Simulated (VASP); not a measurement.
# GaCo: molecular dynamics, part 2 of 3

Wanted: temperature and structure of GaCo along a short trajectory. The start is a cell from a database of measured crystal structures.

VASP 6.6.1, plane waves and PAW; the level of theory is named at each step.

Still holding for the runs below: The magnetic state follows from one typed start and may not be the lowest.

So far. Step 2 (Relax the host): The run ended after 3 ionic steps, 0.022 eV below its first step, once forces and stress met EDIFFG = -0.02.

## (3) Molecular dynamics

This step: PBEsol, spin-polarised from a ferromagnetic start; plane waves and PAW (Ga, Co) (VASP 6.6.1).

System of this step: GaCo. The structure is cubic, space group Pm-3m (No. 221). Conventional cell: a = 2.840 Å, b = 2.840 Å, c = 2.840 Å, α = 90.00°, β = 90.00°, γ = 90.00°. Nearest to Ga lie 8 Co at 2.46 Å. Co has 8 Ga at 2.46 Å nearest. Farther neighbours are not listed.

Few k-points, a looser threshold and, at fixed cell, a modest cutoff make many steps affordable, at some cost in the accuracy of forces and more in that of pressure. The electronic smearing is set to the highest ionic temperature of the stage, and to no less than 300 K.

INCAR

```
SYSTEM = GaCo
PREC = Normal
ENCUT = 230
EDIFF = 1E-04
NELM = 120
ISMEAR = -1
SIGMA = 0.0776
LREAL = Auto
ALGO = Fast
GGA = PS
NBANDS = 139
ISPIN = 2
MAGMOM = 0 0 0 0 0 0 0 0 0 0 0 0 0 0 0 0 2 2 2 2 2 2 2 2 2 2 2 2 2 2 2 2
LASPH = .TRUE.
LMAXMIX = 4
LWAVE = .FALSE.
LCHARG = .FALSE.
KPAR = 4
IBRION = 0
NSW = 120
POTIM = 2
TEBEG = 900
TEEND = 900
ISYM = 0
ISIF = 2
NELMIN = 4
MAXMIX = 40
NBLOCK = 1
RANDOM_SEED = 992036 0 0
NWRITE = 1
MDALGO = 1
ANDERSEN_PROB = 0.1
```

POSCAR

```
GaCo
1.0
    0.0000000000      5.6809549986      5.6809549986
    5.6809549986      0.0000000000      5.6809549986
    5.6809549986      5.6809549986      0.0000000000
Ga Co
16 16
Direct
    0.1250000000      0.1250000000      0.1250000000
    0.6250000000      0.1250000000      0.1250000000
    0.1250000000      0.6250000000      0.1250000000
    0.1250000000      0.1250000000      0.6250000000
    0.3750000000      0.3750000000      0.3750000000
    0.6250000000      0.6250000000      0.1250000000
    0.6250000000      0.1250000000      0.6250000000
    0.8750000000      0.3750000000      0.3750000000
    0.1250000000      0.6250000000      0.6250000000
    0.3750000000      0.8750000000      0.3750000000
    0.3750000000      0.3750000000      0.8750000000
    0.6250000000      0.6250000000      0.6250000000
    0.8750000000      0.8750000000      0.3750000000
    0.8750000000      0.3750000000      0.8750000000
    0.3750000000      0.8750000000      0.8750000000
    0.8750000000      0.8750000000      0.8750000000
    0.0000000000      0.0000000000      0.0000000000
    0.5000000000      0.0000000000      0.0000000000
    0.0000000000      0.5000000000      0.0000000000
    0.0000000000      0.0000000000      0.5000000000
    0.2500000000      0.2500000000      0.2500000000
    0.5000000000      0.5000000000      0.0000000000
    0.5000000000      0.0000000000      0.5000000000
    0.7500000000      0.2500000000      0.2500000000
    0.0000000000      0.5000000000      0.5000000000
    0.2500000000      0.7500000000      0.2500000000
    0.2500000000      0.2500000000      0.7500000000
    0.5000000000      0.5000000000      0.5000000000
    0.7500000000      0.7500000000      0.2500000000
    0.7500000000      0.2500000000      0.7500000000
    0.2500000000      0.7500000000      0.7500000000
    0.7500000000      0.7500000000      0.7500000000
```

KPOINTS

```
Automatic mesh
0
Gamma
2 2 2
0 0 0
```

Potentials, in the order of the species: Ga and Co (PBE family, release 64).

Launch:

```
$ mpirun -np 4 vasp_std
```

The log of the run:

```text
[banner, memory and clock lines left out]
running    4 mpi-ranks, on    1 nodes
 distrk:  each k-point on    1 cores,    4 groups
 distr:  one band on    1 cores,    1 groups

 POSCAR found type information on POSCAR GaCo
 POSCAR found :  2 types and      32 ions
 [... a notice as in an earlier step ...]

 LDA part: xc-table for (Slater+PW92), standard interpolation
 POSCAR, INCAR and KPOINTS ok, starting setup
 FFT: planning ... GRIDC
 FFT: planning ... GRID_SOFT
 FFT: planning ... GRID
 WAVECAR not read
 prediction of wavefunctions initialized - no I/O
 entering main loop
       N       E                     dE             d eps       ncg     rms          rms(c)
DAV:   1     0.857175139901E+03    0.85718E+03   -0.45555E+04  4448   0.774E+02
DAV:   2    -0.126859940120E+03   -0.98404E+03   -0.91487E+03  4469   0.236E+02
DAV:   3    -0.201603861033E+03   -0.74744E+02   -0.68413E+02  4904   0.744E+01
DAV:   4    -0.203775628516E+03   -0.21718E+01   -0.21248E+01  5125   0.124E+01
DAV:   5    -0.203823224455E+03   -0.47596E-01   -0.47469E-01  5709   0.167E+00    0.486E+01
RMM:   6    -0.222638390145E+03   -0.18815E+02   -0.32924E+02  4448   0.635E+01    0.506E+01
RMM:   7    -0.187509402691E+03    0.35129E+02   -0.10838E+02  4448   0.386E+01    0.136E+01
RMM:   8    -0.187793386638E+03   -0.28398E+00   -0.19577E+00  4448   0.309E+00    0.413E+00
RMM:   9    -0.188055594293E+03   -0.26221E+00   -0.53969E-01  4448   0.221E+00    0.699E+00
RMM:  10    -0.187805358342E+03    0.25024E+00   -0.41631E-01  4448   0.228E+00    0.345E+00
RMM:  11    -0.187822900910E+03   -0.17543E-01   -0.13204E-01  4448   0.120E+00    0.344E+00
RMM:  12    -0.187748907695E+03    0.73993E-01   -0.60558E-02  4448   0.888E-01    0.867E-01
RMM:  13    -0.187754142081E+03   -0.52344E-02   -0.13338E-02  4454   0.339E-01    0.111E+00
RMM:  14    -0.187748419582E+03    0.57225E-02   -0.78611E-03  4449   0.301E-01    0.512E-01
RMM:  15    -0.187754015053E+03   -0.55955E-02   -0.69964E-03  4455   0.249E-01    0.959E-01
RMM:  16    -0.187748272851E+03    0.57422E-02   -0.45534E-03  4448   0.237E-01    0.185E-01
RMM:  17    -0.187749301724E+03   -0.10289E-02   -0.11869E-03  4322   0.948E-02    0.361E-01
RMM:  18    -0.187748742028E+03    0.55970E-03   -0.67091E-04  3938   0.870E-02    0.648E-02
RMM:  19    -0.187748831035E+03   -0.89007E-04   -0.17033E-04  2832   0.335E-02
      1 T=   900. E= -.18414246E+03 F= -.18774883E+03 E0= -.18757755E+03  EK= 0.36064E+01 SP= 0.00E+00 SK= 0.00E+00 mag=      0.076
 bond charge predicted
       N       E                     dE             d eps       ncg     rms          rms(c)
DAV:   1    -0.187724264213E+03    0.24478E-01   -0.86333E+00  4720   0.670E+00    0.507E-01
RMM:   2    -0.187749790114E+03   -0.25526E-01   -0.93026E-02  4448   0.107E+00    0.183E+00
RMM:   3    -0.187728799260E+03    0.20991E-01   -0.25397E-02  4448   0.575E-01    0.330E-01
RMM:   4    -0.187732042175E+03   -0.32429E-02   -0.65122E-03  4450   0.252E-01    0.771E-01
RMM:   5    -0.187728131599E+03    0.39106E-02   -0.30602E-03  4449   0.204E-01    0.114E-01
RMM:   6    -0.187728460760E+03   -0.32916E-03   -0.78471E-04  4403   0.838E-02    0.270E-01
RMM:   7    -0.187727970553E+03    0.49021E-03   -0.48939E-04  3847   0.792E-02    0.534E-02
RMM:   8    -0.187728008355E+03   -0.37802E-04   -0.10721E-04  2722   0.313E-02
      2 T=   784. E= -.18458673E+03 F= -.18772801E+03 E0= -.18755657E+03  EK= 0.31413E+01 SP= 0.00E+00 SK= 0.00E+00 mag=      0.007
[... from here on, the cycles between the ionic steps are left out ...]
      3 T=   745. E= -.18469638E+03 F= -.18768122E+03 E0= -.18750947E+03  EK= 0.29848E+01 SP= 0.00E+00 SK= 0.00E+00 mag=      0.002
      5 T=   741. E= -.18454597E+03 F= -.18751442E+03 E0= -.18734132E+03  EK= 0.29685E+01 SP= 0.00E+00 SK= 0.00E+00 mag=      0.000
      7 T=   736. E= -.18430531E+03 F= -.18725531E+03 E0= -.18707973E+03  EK= 0.29500E+01 SP= 0.00E+00 SK= 0.00E+00 mag=     -0.004
      9 T=   707. E= -.18413808E+03 F= -.18696953E+03 E0= -.18679024E+03  EK= 0.28314E+01 SP= 0.00E+00 SK= 0.00E+00 mag=      0.001
     11 T=   689. E= -.18386608E+03 F= -.18662614E+03 E0= -.18644257E+03  EK= 0.27601E+01 SP= 0.00E+00 SK= 0.00E+00 mag=      0.003
     13 T=   708. E= -.18344689E+03 F= -.18628297E+03 E0= -.18609634E+03  EK= 0.28361E+01 SP= 0.00E+00 SK= 0.00E+00 mag=      0.002
     15 T=   670. E= -.18326882E+03 F= -.18595220E+03 E0= -.18576404E+03  EK= 0.26834E+01 SP= 0.00E+00 SK= 0.00E+00 mag=     -0.001
     17 T=   742. E= -.18259966E+03 F= -.18557477E+03 E0= -.18538479E+03  EK= 0.29751E+01 SP= 0.00E+00 SK= 0.00E+00 mag=      0.005
     19 T=   709. E= -.18236223E+03 F= -.18520436E+03 E0= -.18501348E+03  EK= 0.28421E+01 SP= 0.00E+00 SK= 0.00E+00 mag=      0.003
     21 T=   791. E= -.18170995E+03 F= -.18487969E+03 E0= -.18468802E+03  EK= 0.31697E+01 SP= 0.00E+00 SK= 0.00E+00 mag=     -0.001
     23 T=   710. E= -.18175113E+03 F= -.18459795E+03 E0= -.18440595E+03  EK= 0.28468E+01 SP= 0.00E+00 SK= 0.00E+00 mag=      0.004
     25 T=   721. E= -.18147230E+03 F= -.18436067E+03 E0= -.18416852E+03  EK= 0.28884E+01 SP= 0.00E+00 SK= 0.00E+00 mag=      0.003
     27 T=   664. E= -.18158225E+03 F= -.18424104E+03 E0= -.18404809E+03  EK= 0.26588E+01 SP= 0.00E+00 SK= 0.00E+00 mag=     -0.002
     29 T=   680. E= -.18153530E+03 F= -.18425837E+03 E0= -.18406499E+03  EK= 0.27231E+01 SP= 0.00E+00 SK= 0.00E+00 mag=     -0.001
     31 T=   676. E= -.18162755E+03 F= -.18433818E+03 E0= -.18414411E+03  EK= 0.27106E+01 SP= 0.00E+00 SK= 0.00E+00 mag=      0.002
     33 T=   748. E= -.18142526E+03 F= -.18442376E+03 E0= -.18422940E+03  EK= 0.29985E+01 SP= 0.00E+00 SK= 0.00E+00 mag=     -0.001
     35 T=   788. E= -.18144558E+03 F= -.18460190E+03 E0= -.18440767E+03  EK= 0.31563E+01 SP= 0.00E+00 SK= 0.00E+00 mag=      0.000
     37 T=   844. E= -.18132964E+03 F= -.18471255E+03 E0= -.18451885E+03  EK= 0.33829E+01 SP= 0.00E+00 SK= 0.00E+00 mag=      0.001
     39 T=   909. E= -.18111425E+03 F= -.18475839E+03 E0= -.18456520E+03  EK= 0.36441E+01 SP= 0.00E+00 SK= 0.00E+00 mag=     -0.001
     41 T=   959. E= -.18091327E+03 F= -.18475467E+03 E0= -.18456159E+03  EK= 0.38414E+01 SP= 0.00E+00 SK= 0.00E+00 mag=      0.001
     43 T=  1006. E= -.18066642E+03 F= -.18469733E+03 E0= -.18450362E+03  EK= 0.40309E+01 SP= 0.00E+00 SK= 0.00E+00 mag=      0.001
     45 T=  1029. E= -.18051742E+03 F= -.18463908E+03 E0= -.18444436E+03  EK= 0.41217E+01 SP= 0.00E+00 SK= 0.00E+00 mag=      0.000
     47 T=   895. E= -.18096175E+03 F= -.18454699E+03 E0= -.18435133E+03  EK= 0.35852E+01 SP= 0.00E+00 SK= 0.00E+00 mag=     -0.000
     49 T=   891. E= -.18086675E+03 F= -.18443837E+03 E0= -.18424163E+03  EK= 0.35716E+01 SP= 0.00E+00 SK= 0.00E+00 mag=      0.000
     51 T=   723. E= -.18142554E+03 F= -.18432451E+03 E0= -.18412664E+03  EK= 0.28990E+01 SP= 0.00E+00 SK= 0.00E+00 mag=      0.000
     53 T=   671. E= -.18153085E+03 F= -.18422069E+03 E0= -.18402264E+03  EK= 0.26898E+01 SP= 0.00E+00 SK= 0.00E+00 mag=     -0.001
     55 T=   663. E= -.18150293E+03 F= -.18415965E+03 E0= -.18396129E+03  EK= 0.26567E+01 SP= 0.00E+00 SK= 0.00E+00 mag=     -0.000
     57 T=   776. E= -.18094969E+03 F= -.18406053E+03 E0= -.18386138E+03  EK= 0.31108E+01 SP= 0.00E+00 SK= 0.00E+00 mag=     -0.001
     59 T=   750. E= -.18086497E+03 F= -.18387138E+03 E0= -.18367222E+03  EK= 0.30064E+01 SP= 0.00E+00 SK= 0.00E+00 mag=     -0.000
     61 T=   813. E= -.18048814E+03 F= -.18374515E+03 E0= -.18354673E+03  EK= 0.32570E+01 SP= 0.00E+00 SK= 0.00E+00 mag=      0.000
     63 T=   808. E= -.18045887E+03 F= -.18369471E+03 E0= -.18349731E+03  EK= 0.32358E+01 SP= 0.00E+00 SK= 0.00E+00 mag=      0.000
     65 T=   750. E= -.18066033E+03 F= -.18366384E+03 E0= -.18346673E+03  EK= 0.30035E+01 SP= 0.00E+00 SK= 0.00E+00 mag=     -0.000
     67 T=   833. E= -.18018534E+03 F= -.18352131E+03 E0= -.18332221E+03  EK= 0.33360E+01 SP= 0.00E+00 SK= 0.00E+00 mag=      0.000
     69 T=   744. E= -.18044132E+03 F= -.18342364E+03 E0= -.18322239E+03  EK= 0.29823E+01 SP= 0.00E+00 SK= 0.00E+00 mag=      0.000
     71 T=   759. E= -.18024371E+03 F= -.18328534E+03 E0= -.18308254E+03  EK= 0.30416E+01 SP= 0.00E+00 SK= 0.00E+00 mag=      0.001
     73 T=   708. E= -.18038002E+03 F= -.18321597E+03 E0= -.18301280E+03  EK= 0.28360E+01 SP= 0.00E+00 SK= 0.00E+00 mag=     -0.000
     75 T=   648. E= -.18063217E+03 F= -.18322788E+03 E0= -.18302447E+03  EK= 0.25957E+01 SP= 0.00E+00 SK= 0.00E+00 mag=      0.000
     77 T=   712. E= -.18041346E+03 F= -.18326564E+03 E0= -.18306208E+03  EK= 0.28522E+01 SP= 0.00E+00 SK= 0.00E+00 mag=      0.000
     79 T=   846. E= -.17991135E+03 F= -.18330183E+03 E0= -.18309886E+03  EK= 0.33905E+01 SP= 0.00E+00 SK= 0.00E+00 mag=      0.000
     81 T=   810. E= -.18009944E+03 F= -.18334512E+03 E0= -.18314261E+03  EK= 0.32457E+01 SP= 0.00E+00 SK= 0.00E+00 mag=      0.000
     83 T=   997. E= -.17929968E+03 F= -.18329426E+03 E0= -.18309183E+03  EK= 0.39946E+01 SP= 0.00E+00 SK= 0.00E+00 mag=     -0.000
     85 T=   983. E= -.17933568E+03 F= -.18327442E+03 E0= -.18307216E+03  EK= 0.39387E+01 SP= 0.00E+00 SK= 0.00E+00 mag=     -0.000
     87 T=   943. E= -.17953204E+03 F= -.18331210E+03 E0= -.18310975E+03  EK= 0.37801E+01 SP= 0.00E+00 SK= 0.00E+00 mag=      0.000
     89 T=   894. E= -.17975145E+03 F= -.18333206E+03 E0= -.18312921E+03  EK= 0.35806E+01 SP= 0.00E+00 SK= 0.00E+00 mag=      0.000
     91 T=   959. E= -.17952716E+03 F= -.18337122E+03 E0= -.18316879E+03  EK= 0.38441E+01 SP= 0.00E+00 SK= 0.00E+00 mag=      0.000
     93 T=   927. E= -.17969225E+03 F= -.18340671E+03 E0= -.18320455E+03  EK= 0.37145E+01 SP= 0.00E+00 SK= 0.00E+00 mag=      0.001
     95 T=   870. E= -.17984060E+03 F= -.18332740E+03 E0= -.18312512E+03  EK= 0.34868E+01 SP= 0.00E+00 SK= 0.00E+00 mag=      0.000
     97 T=   851. E= -.17988437E+03 F= -.18329302E+03 E0= -.18309051E+03  EK= 0.34087E+01 SP= 0.00E+00 SK= 0.00E+00 mag=      0.000
     99 T=   898. E= -.17954215E+03 F= -.18313858E+03 E0= -.18293597E+03  EK= 0.35964E+01 SP= 0.00E+00 SK= 0.00E+00 mag=     -0.000
    101 T=   791. E= -.17983455E+03 F= -.18300256E+03 E0= -.18280001E+03  EK= 0.31680E+01 SP= 0.00E+00 SK= 0.00E+00 mag=      0.000
    103 T=   778. E= -.17986316E+03 F= -.18297897E+03 E0= -.18277616E+03  EK= 0.31158E+01 SP= 0.00E+00 SK= 0.00E+00 mag=     -0.000
    105 T=   750. E= -.17999963E+03 F= -.18300445E+03 E0= -.18280155E+03  EK= 0.30048E+01 SP= 0.00E+00 SK= 0.00E+00 mag=     -0.000
    107 T=   924. E= -.17944388E+03 F= -.18314549E+03 E0= -.18294212E+03  EK= 0.37016E+01 SP= 0.00E+00 SK= 0.00E+00 mag=      0.000
    109 T=   982. E= -.17943013E+03 F= -.18336545E+03 E0= -.18316128E+03  EK= 0.39353E+01 SP= 0.00E+00 SK= 0.00E+00 mag=     -0.000
    111 T=   989. E= -.17972427E+03 F= -.18368734E+03 E0= -.18348349E+03  EK= 0.39631E+01 SP= 0.00E+00 SK= 0.00E+00 mag=      0.000
    113 T=  1035. E= -.17983385E+03 F= -.18397954E+03 E0= -.18377459E+03  EK= 0.41457E+01 SP= 0.00E+00 SK= 0.00E+00 mag=      0.000
    115 T=  1090. E= -.17971658E+03 F= -.18408233E+03 E0= -.18387772E+03  EK= 0.43657E+01 SP= 0.00E+00 SK= 0.00E+00 mag=     -0.000
    117 T=  1050. E= -.17982220E+03 F= -.18402825E+03 E0= -.18382218E+03  EK= 0.42060E+01 SP= 0.00E+00 SK= 0.00E+00 mag=      0.000
    119 T=  1024. E= -.17978921E+03 F= -.18389075E+03 E0= -.18368328E+03  EK= 0.41015E+01 SP= 0.00E+00 SK= 0.00E+00 mag=     -0.000
 bond charge predicted
 prediction of wavefunctions
       N       E                     dE             d eps       ncg     rms          rms(c)
DAV:   1    -0.183843592411E+03    0.47137E-01   -0.67744E-02  5562   0.147E+00    0.270E-01
RMM:   2    -0.183844499444E+03   -0.90703E-03   -0.15542E-02  4448   0.421E-01    0.126E-01
RMM:   3    -0.183844577817E+03   -0.78372E-04   -0.16018E-03  4448   0.118E-01    0.806E-02
RMM:   4    -0.183844573568E+03    0.42483E-05   -0.31644E-04  3361   0.558E-02
    120 T=  1013. E= -.17978411E+03 F= -.18384457E+03 E0= -.18363679E+03  EK= 0.40605E+01 SP= 0.00E+00 SK= 0.00E+00 mag=     -0.000
 bond charge predicted
 prediction of wavefunctions
 wavefunctions rotated
```

Wall time 46 min (4 MPI ranks of Intel Xeon Platinum 8488C (Sapphire Rapids), shared host); peak memory 2.3 GiB.

(Continued in part 3 of 3.)

[Lines on the potential files, build, host, timing and source positions are cut from VASP's logs without a mark.]

[Logs are printed without paths, hosts, clocks, repeated set-up lines and the standing remarks that a program may print on its own settings, such as how far it seeks lower states.]

[Hosts, paths, dates, database ids (printed as entryN), source tags and the programs' standing remarks are cut or masked in the printed files.]

[Runs that stopped without an error message from VASP are left out.]
